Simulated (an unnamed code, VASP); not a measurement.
# AlRu in two plane-wave programs

Wanted: the spread between two codes on one cell, functional and k mesh. The cell is taken from a series of runs on this material, whose earlier steps may have relaxed, scaled, displaced or heated it; both programs get it as it stands.

Calculated with the unnamed code; plane waves, with VASP 6.6.1 beside it; PBEsol.

## Step 1: Set-up

It takes space group Cmmm (No. 65, orthorhombic). Conventional cell: a = 4.082 Å, b = 4.224 Å, c = 3.018 Å, α = 90.00°, β = 90.00°, γ = 90.00°. Al has 8 Ru at 2.54 to 2.60 Å nearest. Nearest to Ru lie 8 Al at 2.54 to 2.60 Å. Farther neighbours are not listed.

## Step 2: unnamed code: zone-centre phonons, PBEsol

The unnamed code runs on its PAW soft_1 files.

Second derivatives magnify differences that forces hide, and they need a tight electronic threshold.

File input.yaml:

```yaml
crystal:
  lattice:
    - [2.9368954976, -0.0501692428, 0.0]
    - [-0.0501692428, 2.9368954976, 0.0]
    - [0.0, 0.0, 3.0175571524]
  atoms:
    - { symbol: Al, position: [0.0, 0.0, 0.0] }
    - { symbol: Ru, position: [0.5, 0.5, 0.5] }
kpoints:
  mp_grid: { grid: [16, 16, 16] }
hamiltonian:
  xc: pbesol
  pseudopotentials: { kind: paw, paw: { folder: soft_1 }, xc_functional: pbe }
scf:
  occupations: { method: methfessel_paxton, width: 0.2 }
output:
  eigenvalues: true
phonons:
  method: dfpt
```

On the command line:

```sh
$ dft run input.yaml --threads 4 --pin off --max-ram 10240MiB --backend cpu --events-out ev --progress --plain --runs-dir out
```

Numbers of over 12 decimals in the logs are rounded to 6 here.

The log of the run:

```text
zone centre: on kpoints.mp_grid the ground state, and the responses unless they are solved on pairs of k-points, stand on 1170 of the mesh's 4096 k-points, reduced under 4 symmetry operations, with k and −k counted as one. Each operation leaves every solved displacement unchanged or reverses it
Engine: dft, x86_64-unknown-linux-gnu
Pseudopotentials: kind: paw
Pseudopotential: Al, paw, valence charge 3, recommended cutoff 420 eV (normal), soft_1/Al.paw
Pseudopotential: Ru, paw, valence charge 16, recommended cutoff 420 eV (normal), soft_1/Ru.paw
Functional definition: PBEsol
  exchange = pbesol_x
  correlation = pbesol_c
Crystal: 2 atoms, lattice volume = 26.020 Å³
Basis set: ecut = 420 eV, 479 PW (Γ), exchange–correlation on 40×40×48 points (8 copies of the dense FFT grid, shifted against one another)
Bands: 14, of which v1, the nominal top of the filled ones, is band 10 counted from 1 (9 counted from 0)
Symmetry: 8 space group operations
k-points: 1170 of 4096 (irreducible under 4 space group operations)
Non-local potential: Al, projectors of the file, l = 0: 2, l = 1: 2, l = 2: 1
Non-local potential: Ru, projectors of the file, l = 0: 3, l = 1: 2, l = 2: 2, l = 3: 1
PAW form: soft (Blöchl's): semilocal exchange-correlation on the pseudo side does not see the compensation charge
PAW frozen core: Al, regenerated for the run's functional, and the local potential with it (the file was generated under x = pbe(κ = 0.804, μ = 0.219515), c = pbe(β = 0.066725))
PAW frozen core: Ru, regenerated for the run's functional, and the local potential with it (the file was generated under x = pbe(κ = 0.804, μ = 0.219515), c = pbe(β = 0.066725))
PAW one-centre angular grid: Al, 110 points (default); XC on 64 Gauss nodes
PAW one-centre angular grid: Ru, 590 points (default); XC on 64 Gauss nodes
Initial density: superposition of atomic densities (chi_scale 0.1, normalization cell, long waves kept (reshape's long-wave potential 0.00 eV rms))
Initial wavefunctions: pseudopotential atomic-orbital guess
Functional: x = pbesol(κ = 0.804, μ = 0.123457), c = pbesol(β = 0.046)
SCF iter   1: F=—  HF=-6343.354457 eV  |F-HF|=—  |Δ(HF+E_count)|=         —  Δρ=1.17e-1  dr2=4.20e0  ethr=3.10e-3  ⟨swp⟩=4.9  Hψ=78419  notcnv=0
preconditioner: auto → none  [metal: Δε(μ)=0.007 eV  Ē_g=8.998 eV  σ=0.200 eV  W_gap=0.03  n_scr=6 (ndim 8)  ℏωp=24.1 eV  f_vac=0.000  D(μ)=1.40/eV (n_scr^D=18)  sad-step TF]
SCF iter   2: F=—  HF=-6342.692908 eV  |F-HF|=—  |Δ(HF+E_count)|=   6.62e-1  S|Δr|=    0.00e0  Δρ=6.97e-2  dr2=1.55e0  ethr=3.10e-3  ⟨swp⟩=3.0  Hψ=37699  notcnv=0  defer=79
SCF iter   3: F=—  HF=-6342.326663 eV  |F-HF|=—  |Δ(HF+E_count)|=   3.66e-1  S|Δr|=    0.00e0  Δρ=3.93e-3  dr2=3.87e-3  ethr=3.10e-3  ⟨swp⟩=2.1  Hψ=27598  notcnv=0  defer=79
SCF iter   4: F=—  HF=-6342.326143 eV  |F-HF|=—  |Δ(HF+E_count)|=   5.20e-4  S|Δr|=    0.00e0  Δρ=4.56e-4  dr2=1.17e-5  ethr=2.04e-5  ⟨swp⟩=1.5  Hψ=27430  notcnv=0  defer=79
SCF iter   5: F=—  HF=-6342.326154 eV  |F-HF|=—  |Δ(HF+E_count)|=   1.07e-5  S|Δr|=    0.00e0  Δρ=1.37e-4  dr2=4.10e-6  ethr=6.14e-8  ⟨swp⟩=2.0  Hψ=27439  notcnv=0  defer=79
SCF iter   6: F=—  HF=-6342.326153 eV  |F-HF|=—  |Δ(HF+E_count)|=   1.08e-6  S|Δr|=    0.00e0  Δρ=3.24e-5  dr2=1.76e-7  ethr=2.16e-8  ⟨swp⟩=2.8  Hψ=27485  notcnv=0  defer=79
SCF iter   7: F=—  HF=-6342.326150 eV  |F-HF|=—  |Δ(HF+E_count)|=   2.95e-6  S|Δr|=    0.00e0  Δρ=5.98e-6  dr2=5.85e-9  ethr=9.28e-10  ⟨swp⟩=2.8  Hψ=28544  notcnv=0  defer=79
SCF iter   8: F=—  HF=-6342.326150 eV  |F-HF|=—  |Δ(HF+E_count)|=   2.01e-9  S|Δr|=    0.00e0  Δρ=4.06e-7  dr2=2.74e-11  ethr=3.08e-11  ⟨swp⟩=2.5  Hψ=23891  notcnv=0  defer=79
SCF iter   9: F=-6342.326150 eV  HF=-6342.326150 eV  |F-HF|=0.00e0  |Δ(HF+E_count)|=  1.27e-11  S|Δr|=    0.00e0  Δρ=5.79e-8  dr2=3.78e-13  ethr=1.00e-12  ⟨swp⟩=5.4  Hψ=63199  notcnv=0
the search or the solves at the SCF's close seem to have found levels that the self-consistency loop had missed (the run counts 1). By its estimate they hold under 1e-12 electrons; where the run keeps them, the occupations were computed again with them
SCF 1 converged in 9 iterations: F = -6342.326150 eV  dr2 = 3.78e-13
  greatest PAW one-centre occupation: 1.000 electrons in one spin orbital (limit 2), on the Ru atom at site 1 (counted from 0), in its partial waves of l = 0
DFPT response loops at Γ: preconditioner auto → Kerker (q_TF=auto, 2.589 Å⁻¹) (partly filled bands, converged f_vac=0.000); β = 1.00, the filter's whole step (`scf.mixing.beta` (0.50) is not read by the response loops under this deck's `scf.mixing.preconditioner`; to damp them name `kerker` or `kerker_dos`, under which they read `scf.mixing.beta`, and type it under 1.00, their step now; both keys bind the ground state too); Broyden in place of MSR1
SCF converged after 9 iterations
Stability not checked: this state was not tested for a lower state beside it, because cold or Methfessel-Paxton smearing, or corrected tetrahedra, fill the levels in a way that the test cannot read (fill_not_monotonic; see scf.lower_state_search)
Free energy (F): -6342.326150 eV
Harris-Foulkes:  -6342.326150 eV  (|F-HF|=0.00e0)
Internal energy: -6342.324956 eV  (E = F + TS)
E sigma→0 (E₀):  -6342.325851 eV
Entropy (-TS):   -0.001194 eV (-0.597 meV/atom)
Fermi energy:    16.458126 eV
--- Per-component energies (eV) ---
  E_band       = -114.246716
  E_kinetic    = 489.521618
  E_local      = -1785.838918  (includes V_loc(G=0)·N_el)
  E_nonlocal   = 427.656353
  E_hartree    = 647.188949
  E_xc         = -208.805254
  E_vxc        = -246.852554  (∫ρ·V_xc dr)
  E_paw        = -3898.731351  (= ΣΔE_a)
  E_vpaw       = -293.111759  (= ΣTr[D̂ρ^β])
  E_aug_tail   = 0.000651  (compensation charges beyond the density's cutoff)
  E_ewald      = -2013.589439
  E_core_change = 0.272436  (= ΣΔE_core)
  E_smearing   = -0.001194  (= −TS)
  E_closure    = -0.000000  (closes the sum)
  Σ components = -6342.326150   (vs F -6342.326150, Δ=0.00e0)
--- Band table (eV; the first three rows and the last of 1170) ---
  k-point 0: bands = [... 6 lower, 12.7039, 16.4974, 16.6700, 16.7450, 22.0925, 22.9149, 22.9599, 27.5080]
  k-point 1: bands = [... 6 lower, 12.7291, 16.4072, 16.5847, 16.7535, 21.7581, 23.0685, 23.1008, 27.3229]
  k-point 2: bands = [... 6 lower, 12.8019, 16.1679, 16.3573, 16.7778, 20.9810, 23.4952, 23.4976, 26.8322]
  k-point 1169: bands = [... 6 lower, 11.7330, 18.0305, 18.2394, 19.1625, 20.3839, 20.5542, 20.9669, 24.9335]
--- Phonons (Γ-DFPT): 4 representative perturbations + reference, on 1170 of 4096 k-points (Σ response iterations 12) ---
  k mesh reduced under 4 symmetry operations, with k and −k counted as one. Each operation leaves every solved displacement unchanged or reverses it
  ASR residual: 3.135e-5 → 0.000e0 eV/Å²; symmetrization residual: 1.837e-6 eV/Å²
  ASR residual per site (eV/Å²): 1.10e-5 3.13e-5
  Γ frequencies (cm⁻¹): 0.00 0.00 0.00 303.03 334.67 349.97
  non-analytic LO–TO correction: not included (Born effective charges unavailable; polar crystals: no LO–TO splitting at Γ)
```

Run time: 28 s. Hardware: 4 threads of Intel Xeon Platinum 8488C (Sapphire Rapids), shared host; peak memory 1.4 GiB.

[end of part 1 of 2]

[Lines on the potential files, build, host, timing and source positions are cut from VASP's logs without a mark.]

[Logs are printed without paths, hosts, clocks, repeated set-up lines and the standing remarks that a program may print on its own settings, such as how far it seeks lower states.]

[Hosts, paths, dates, database ids (printed as entryN), source tags and the programs' standing remarks are cut or masked in the printed files.]

[VASP runs that did not converge can be left out without a line of their own.]
